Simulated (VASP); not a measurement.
Input of a VASP 6.6.1 run:

The input INCAR:

```
ALGO = Normal ; EDIFF = 1E-7
ENCUT = 520 ; GGA = PE
ISIF = 2 ; ISMEAR = -1
ISPIN = 2 ; LASPH = True
LCHARG = False ; LMAXMIX = 6
LORBIT = 11 ; LREAL = False
LWAVE = False ; MAGMOM = 6 0 0
NBANDS = 32 ; NELM = 100
PREC = Accurate ; SIGMA = 0.05
```

The input KPOINTS:

```
k-points
0
Gamma
  10 10 10
```

POSCAR

```
TbAg2
1.0
   -1.8545000000      1.8545000000      4.6255000000
    1.8545000000     -1.8545000000      4.6255000000
    1.8545000000      1.8545000000     -4.6255000000
Tb Ag
1 2
Direct
    0.0000000000      0.0000000000      0.0000000000
    0.6750000000      0.6750000000      0.0000000000
    0.3250000000      0.3250000000      0.0000000000
```

Potentials or basis: VASP PAW PBE potentials, release 64 (Tb, Ag).

Command:

```console
$ cat potpaw_PBE.64/Tb/POTCAR potpaw_PBE.64/Ag/POTCAR > POTCAR
$ mpirun -np 1 vasp_std > vasp.out
```

Predict the pressure.

4.0 GPa.

What does it give for the largest force?

0.133 eV/Å.

Forces on the atoms (eV/Å):
```
Tb   0.000  0.000  0.000
Ag   0.000  0.000 -0.133
Ag   0.000  0.000  0.133
```

Caveat: the magnetic or orbital state may not be the lowest. The state reached can hang on the start; a lower one may exist.

Run time: the PBE single point behind this (3 atoms in its input) took 11 min of wall time on one MPI rank of Intel Xeon 6975P-C (Granite Rapids). The host was shared with other jobs.
